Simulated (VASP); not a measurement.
# B4C (Cm) in VASP: single point with r2SCAN

Aim: the single point of B4C with r2SCAN.

Everything below comes from runs of VASP 6.6.1. Logs are shortened: lines on timing, memory, paths and dates and some standing lists are left out, and cuts for length are marked.

**1. The cell of the first run**

The structure is monoclinic, space group Cm (No. 8). The conventional cell has a = 8.754 Å, b = 5.595 Å, c = 5.045 Å, α = 90.00°, β = 118.80°, γ = 90.00°. Within 2.2 Å of B (site symmetry m) lie 1 C at 1.66 Å and 5 B at 1.80 to 1.83 Å. Within 2.3 Å of B (site symmetry 1) lie 5 B at 1.74 to 1.80 Å and 1 C at 1.76 Å. Within 2.3 Å of B (site symmetry 1) lie 6 B at 1.74 to 1.83 Å. Within 2.1 Å of B (site symmetry m) lie 2 C at 1.58 to 1.73 Å and 4 B at 1.76 to 1.79 Å. Within 2.1 Å of B (site symmetry m) lie 1 C at 1.60 Å and 5 B at 1.75 to 1.80 Å. B (site symmetry 1) has 1 C at 1.61 Å and 5 B at 1.75 to 1.81 Å within 2.1 Å. Within 2.1 Å of B (site symmetry 1) lie 2 C at 1.61 to 1.76 Å and 4 B at 1.75 to 1.80 Å. B (site symmetry m) has 2 C at 1.43 Å within 1.9 Å.

**2. Single point, r2SCAN**

The input, POSCAR:

```
B4C
1.0
    4.3770080142     -2.7972657820      0.0001135041
    4.3770080142      2.7972657820      0.0001135041
   -2.4309953009      0.0000000000      4.4210899567
B C
12 3
Direct
    0.5081748091      0.5081748091      0.1625807575
    0.4977479822      0.1758020447      0.5153024001
    0.5060673210      0.8310555490      0.4953560862
    0.1758020447      0.4977479822      0.5153024001
    0.8310555490      0.5060673210      0.4953560862
    0.6934027460      0.6934027460      0.8193637678
    0.3100132328      0.3100132328      0.1881751885
    0.6968312542      0.1881414927      0.3051839933
    0.3039032831      0.8174778981      0.7008443897
    0.1881414927      0.6968312542      0.3051839933
    0.8174778981      0.3039032831      0.7008443897
    0.9994849057      0.9994849057      0.0109938888
    0.4969550833      0.4969550833      0.8249591816
    0.8757575308      0.8757575308      0.1182800559
    0.1205358673      0.1205358673      0.8961904211
```

The input, INCAR.step1:

```
PREC     = Accurate       # precision mode
ENCUT    = 520            # plane-wave cutoff, eV
ISMEAR   = 0              # smearing method
SIGMA    = 0.02           # smearing width, eV
LREAL    = Auto         
LASPH    = True           # aspherical terms in the spheres
NELM     = 100            # most SCF steps
NBANDS   = 37             # bands
GGA      = PE             # functional
ALGO     = Normal         # electronic algorithm
EDIFF    = 1E-4           # SCF threshold, eV
LWAVE    = True           # write WAVECAR
LCHARG   = False          # write CHGCAR
```

The input, INCAR.step2:

```
PREC     = Accurate       # precision mode
ENCUT    = 520            # plane-wave cutoff, eV
EDIFF    = 1E-6           # SCF threshold, eV
ISMEAR   = 0              # smearing method
SIGMA    = 0.02           # smearing width, eV
LREAL    = Auto         
LASPH    = True           # aspherical terms in the spheres
NELM     = 100            # most SCF steps
ALGO     = Normal         # electronic algorithm
ISIF     = 2              # what is computed and relaxed
LWAVE    = False          # write WAVECAR
LCHARG   = False          # write CHGCAR
METAGGA  = R2SCAN         # meta-GGA
LMIXTAU  = True         
NBANDS   = 37             # bands
ISTART   = 1
```

The input, KPOINTS:

```
Automatic mesh
0
Gamma
  6 6 6
```

Potentials or basis: VASP PAW PBE potentials, release 64 (B, C).

The run is started by

```console
cat potpaw_PBE.64/B/POTCAR potpaw_PBE.64/C/POTCAR > POTCAR
cp INCAR.step1 INCAR
mpirun -np 1 vasp_std > vasp.out
cp INCAR.step2 INCAR
mpirun -np 1 vasp_std > vasp.out
```

OUTCAR:

```text
PREC = Accurate
   ENCUT = 520
   EDIFF = 1E-6
   ISMEAR = 0
   LREAL = Auto
   LASPH = True
   NELM = 100
   ISIF = 2
   METAGGA = R2SCAN
   ISTART = 1

 ion  position               nearest neighbor table
   1  0.508  0.508  0.163-  13 1.66   7 1.80  10 1.81   8 1.81   3 1.83   5 1.83
   2  0.498  0.176  0.515-   3 1.74  13 1.76   8 1.79   7 1.79  11 1.80   4 1.80
   3  0.506  0.831  0.495-   2 1.74   9 1.79   6 1.79  10 1.81   5 1.82   1 1.83
   4  0.176  0.498  0.515-   5 1.74  13 1.76  10 1.79   7 1.79   9 1.80   2 1.80
   5  0.831  0.506  0.495-   4 1.74  11 1.79   6 1.79   8 1.81   3 1.82   1 1.83
   6  0.693  0.693  0.819-  14 1.58  13 1.73   9 1.76  11 1.76   3 1.79   5 1.79
   7  0.310  0.310  0.188-  15 1.60  10 1.75   8 1.75   4 1.79   2 1.79   1 1.80
   8  0.697  0.188  0.305-  14 1.61   7 1.75  11 1.75   2 1.79   5 1.81   1 1.81
   9  0.304  0.817  0.701-  15 1.61  10 1.75   6 1.76  13 1.76   3 1.79   4 1.80
  10  0.188  0.697  0.305-  14 1.61   7 1.75   9 1.75   4 1.79   3 1.81   1 1.81
  11  0.817  0.304  0.701-  15 1.61   8 1.75   6 1.76  13 1.76   5 1.79   2 1.80
  12  0.999  0.999  0.011-  14 1.43  15 1.43
  13  0.497  0.497  0.825-   1 1.66   6 1.73   9 1.76  11 1.76   4 1.76   2 1.76
  14  0.876  0.876  0.118-  12 1.43   6 1.58  10 1.61   8 1.61
  15  0.121  0.121  0.896-  12 1.43   7 1.60  11 1.61   9 1.61

  LATTYP: Found a base centered monoclinic cell.
 ALAT       =     8.7540160313
 B/A-ratio  =     0.6390817133
 C/A-ratio  =     0.5763493669
 COS(beta)  =    -0.4818040863

  Lattice vectors:

 A1 = (   4.3770080142,  -2.7972657820,   0.0001135041)
 A2 = (   4.3770080142,   2.7972657820,   0.0001135041)
 A3 = (  -2.4309953009,   0.0000000000,   4.4210899567)

Analysis of symmetry for initial positions (statically):
=====================================================================
 Subroutine PRICEL returns:
 Original cell was already a primitive cell.

 Routine SETGRP: Setting up the symmetry group for a
 base centered monoclinic supercell.

 Subroutine GETGRP returns: Found  2 space group operations
 (whereof  2 operations were pure point group operations)
 out of a pool of  4 trial point group operations.

The static configuration has the point symmetry C_1h.

Analysis of symmetry for dynamics (positions and initial velocities):
=====================================================================
 Subroutine PRICEL returns:
 Original cell was already a primitive cell.

 Routine SETGRP: Setting up the symmetry group for a
 base centered monoclinic supercell.

 Subroutine GETGRP returns: Found  2 space group operations
 (whereof  2 operations were pure point group operations)
 out of a pool of  4 trial point group operations.

The dynamic configuration has the point symmetry C_1h.

 Subroutine INISYM returns: Found  2 space group operations
 (whereof  2 operations are pure point group operations),
 and found     1 'primitive' translations

----------------------------------------------------------------------------------------

                                     Primitive cell

  volume of cell :     108.2621

  direct lattice vectors                    reciprocal lattice vectors
     4.377008014 -2.797265782  0.000113504     0.114231655 -0.178745975  0.062811800
     4.377008014  2.797265782  0.000113504     0.114231655  0.178745975  0.062811800
    -2.430995301  0.000000000  4.421089957    -0.000005865  0.000000000  0.226185341

  length of vectors
     5.194506235  5.194506235  5.045371598     0.221233625  0.221233625  0.226185341

  position of ions in fractional coordinates (direct lattice)
     0.508174809  0.508174809  0.162580758
     0.497747982  0.175802045  0.515302400
     0.506067321  0.831055549  0.495356086
     0.175802045  0.497747982  0.515302400
     0.831055549  0.506067321  0.495356086
     0.693402746  0.693402746  0.819363768
     0.310013233  0.310013233  0.188175188
     0.696831254  0.188141493  0.305183993
     0.303903283  0.817477898  0.700844390
     0.188141493  0.696831254  0.305183993
     0.817477898  0.303903283  0.700844390
     0.999484906  0.999484906  0.010993889
     0.496955083  0.496955083  0.824959182
     0.875757531  0.875757531  0.118280056
[... 32 lines left out ...]
     0.019038609  0.029790996  0.010468633    -0.000000000  0.166666667  0.000000000
    -0.000000978  0.000000000  0.037697557     0.000000000  0.000000000  0.166666667

  Length of vectors
     0.036872271  0.036872271  0.037697557

  Shift w.r.t. Gamma in fractional coordinates (k-lattice)
     0.000000000  0.000000000  0.000000000

 Subroutine IBZKPT returns following result:
 ===========================================

 Found     68 irreducible k-points:

 Following reciprocal coordinates:
            Coordinates               Weight
  0.000000  0.000000  0.000000      1.000000
  0.166667 -0.000000  0.000000      4.000000
  0.333333  0.000000 -0.000000      4.000000
  0.500000 -0.000000 -0.000000      2.000000
  0.166667  0.166667  0.000000      2.000000
  0.333333  0.166667 -0.000000      4.000000
[... 16 lines left out ...]
 -0.333333  0.166667  0.166667      4.000000
 -0.166667  0.166667  0.166667      4.000000
 [... further k-points ...]
   k-points           NKPTS =     68   k-points in BZ     NKDIM =     68   number of bands    NBANDS=     37
   number of dos      NEDOS =    301   number of ions     NIONS =     15
   total plane-waves  NPLWV =  64000
   dimension x,y,z NGX =    40 NGY =   40 NGZ =   40
   dimension x,y,z NGXF=    80 NGYF=   80 NGZF=   80
   ions per type =              12   3
   NGX,Y,Z   is equivalent  to a cutoff of  12.80, 12.80, 13.18 a.u.
   NGXF,Y,Z  is equivalent  to a cutoff of  25.60, 25.60, 26.36 a.u.
 SYSTEM =  unknown system
   PREC   = accura    normal or accurate (medium, high low for compatibility)
   ISTART =      1    job   : 0-new  1-cont  2-samecut
   ICHARG =      0    charge: 1-file 2-atom 10-const
   ISPIN  =      1    spin polarized calculation?
   LNONCOLLINEAR =      F non collinear calculations
   LSORBIT =      F    spin-orbit coupling
   LASPH  =      T    aspherical Exc in radial PAW
   ENCUT  =  520.0 eV  38.22 Ry    6.18 a.u.   9.66  9.66  9.38*2*pi/ulx,y,z
   NELM   =    100;   NELMIN=  2; NELMDL=  0     # of ELM steps
   EDIFF  = 0.1E-05   stopping-criterion for ELM
   LREAL  =      T    real-space projection
   EDIFFG = 0.1E-04   stopping-criterion for IOM
   NSW    =      0    number of steps for IOM
   IBRION =     -1    ionic relax: 0-MD 1-quasi-New 2-CG
   NFREE  =      0    steps in history (QN), initial steepest desc. (CG)
   ISIF   =      2    stress and relaxation
   ISYM   =      2    0-nonsym 1-usesym 2-fastsym
   POTIM  = 0.5000    time-step for ionic-motion
   TEBEG  =    0.0;   TEEND  =   0.0 temperature during run
   PSTRESS=    0.0 pullay stress
   NELECT =      48.0000    total number of electrons
   NUPDOWN=      -1.0000    fix difference up-down
   EMIN   =  10.00;   EMAX   =-10.00  energy-range for DOS
   EFERMI =   0.00;   METHOD = LEGACY
   ISMEAR =     0;   SIGMA  =   0.02  broadening in eV -4-tet -1-fermi 0-gaus
   EFERMI_NEDOS =   21; number of points for ismear=-14 and -15
   IALGO  =     38    algorithm
   IMIX   =      4    mixing-type and parameters
     AMIX     =   0.40;   BMIX     =  1.00
     AMIX_MAG =   1.60;   BMIX_MAG =  1.00
  volume/ion in A,a.u.               =       7.22        48.71
  Fermi-wavevector in a.u.,A,eV,Ry     =   1.248331  2.359003 21.202366  1.558330
  Thomas-Fermi vector in A             =   2.382422
   LORBIT       =      0    0 simple, 1 ext, 2 COOP (PROOUT), +10 PAW based schemes
   METAGGA = R2SCAN    functional components
   LHFCALC =     F    Hartree Fock is set to
   AEXX    =    0.0000 exact exchange contribution
   IVDW    =     0    specifies the selected vdW correction
   LEPSILON=     F    determine dielectric tensor
   LRPA    =     F    only Hartree local field effects (RPA)
 non-spin polarized calculation
 Gauss-broadening in eV      SIGMA  =   0.02
  energy-cutoff  :      520.00
  volume of cell :      108.26
 maximum number of plane-waves:      2935
 NGX is ok and might be reduce to    40
   NGX = 19   NGY = 19   NGZ = 19

 number of electron      48.0000001 magnetization

 Free energy of the ion-electron system (eV)
  ---------------------------------------------------
  ext. energy  EPLUGINS =         0.00000000
  ---------------------------------------------------
  free energy    TOTEN  =      -119.91421437 eV

  energy without entropy =     -119.91421437  energy(sigma->0) =     -119.91421437

 E-fermi :   5.2365     XC(G=0): -12.3190

 val. band max:        5.1101820219   @ k =   0.5000   0.5000  -0.0000
 cond. band min:       8.3508790962   @ k =   0.0000   0.0000   0.5000
 fundamental gap:      3.2406970743
 Fermi energy:         5.2364846238

 k-point     1 :       0.0000    0.0000    0.0000
  band No.  band energies     occupation
      1     -12.0065      2.00000
      2      -8.7422      2.00000
      3      -7.8309      2.00000
      4      -6.6316      2.00000
      5      -5.9534      2.00000
      6      -5.5036      2.00000
[... 925 lines left out ...]
     35      14.5017      0.00000
     36      14.6067      0.00000

 [... further k-points ...]

 [bands above 36 left out]

------------------------ aborting loop because EDIFF is reached ----------------------------------------

  FORCE on cell =-STRESS in cart. coord.  units (eV):
  Direction    XX          YY          ZZ          XY          YZ          ZX
  --------------------------------------------------------------------------------------
  -------------------------------------------------------------------------------------
  Total        0.0443070      0.1172072      0.1507696      0.0000000      0.0000000      0.0061279
  in kB        0.6557011      1.7345550      2.2312475      0.0000000      0.0000000      0.0906867
  external PRESSURE =       1.5405012 kB  Pullay stress =       0.0000000 kB

 VOLUME and BASIS-vectors are now :
 -----------------------------------------------------------------------------
  energy-cutoff  :      520.00
  volume of cell :      108.26
      direct lattice vectors                 reciprocal lattice vectors
     4.377008014 -2.797265782  0.000113504     0.114231655 -0.178745975  0.062811800
     4.377008014  2.797265782  0.000113504     0.114231655  0.178745975  0.062811800
    -2.430995301  0.000000000  4.421089957    -0.000005865  0.000000000  0.226185341

 POSITION                                       TOTAL-FORCE (eV/Angst)
 -----------------------------------------------------------------------------------
      4.05334      0.00000      0.71890         0.000578      0.000000      0.000818
      1.69544     -0.90057      2.27827        -0.007629     -0.000741      0.004154
      4.64839      0.90908      2.19017         0.005922     -0.000208     -0.004313
      1.69544      0.90057      2.27827        -0.007629      0.000741      0.004154
      4.64839     -0.90908      2.19017         0.005922      0.000208     -0.004313
      4.07819      0.00000      3.62264         0.001402      0.000000     -0.000332
      2.25641      0.00000      0.83201         0.001247      0.000000      0.001328
      3.13163     -1.42294      1.34935        -0.000953      0.007279      0.004743
      3.20454      1.43660      3.09862         0.001598     -0.004159     -0.004123
      3.13163      1.42294      1.34935        -0.000953     -0.007279      0.004743
      3.20454     -1.43660      3.09862         0.001598      0.004159     -0.004123
      8.72278      0.00000      0.04883         0.000912      0.000000     -0.012875
      2.34488      0.00000      3.64733        -0.004488      0.000000      0.000161
      7.37886      0.00000      0.52313         0.021470      0.000000      0.008627
     -1.12346      0.00000      3.96217        -0.018997      0.000000      0.001353
 -----------------------------------------------------------------------------------
    total drift:                                0.006468      0.000000     -0.003461

  FREE ENERGIE OF THE ION-ELECTRON SYSTEM (eV)
  ---------------------------------------------------
  free  energy   TOTEN  =      -119.9142143659 eV

  energy  without entropy=     -119.9142143659  energy(sigma->0) =     -119.91421437
```

Run time: 29 min. Hardware: 1 thread of Intel Xeon Platinum 8375C at 2.90GHz (Ice Lake), shared host; peak memory 0.34 GiB.

What came out:

```
Free energy            : -119.9142 eV
Pressure               : 0.2 GPa
Largest force          : 0.023 eV/Å
Band gap on the k mesh : 3.24 eV (least direct gap 3.50 eV)
```

Forces on the atoms (eV/Å):
```
B    0.001  0.000  0.001
B   -0.008 -0.001  0.004
B    0.006  0.000 -0.004
B   -0.008  0.001  0.004
B    0.006  0.000 -0.004
B    0.001  0.000  0.000
B    0.001  0.000  0.001
B   -0.001  0.007  0.005
B    0.002 -0.004 -0.004
B   -0.001 -0.007  0.005
B    0.002  0.004 -0.004
B    0.001  0.000 -0.013
C   -0.004  0.000  0.000
C    0.021  0.000  0.009
C   -0.019  0.000  0.001
```

Caveat: the PAW data sets were made with another functional, which shifts forces and pressure a little. A k mesh can miss the band edges.
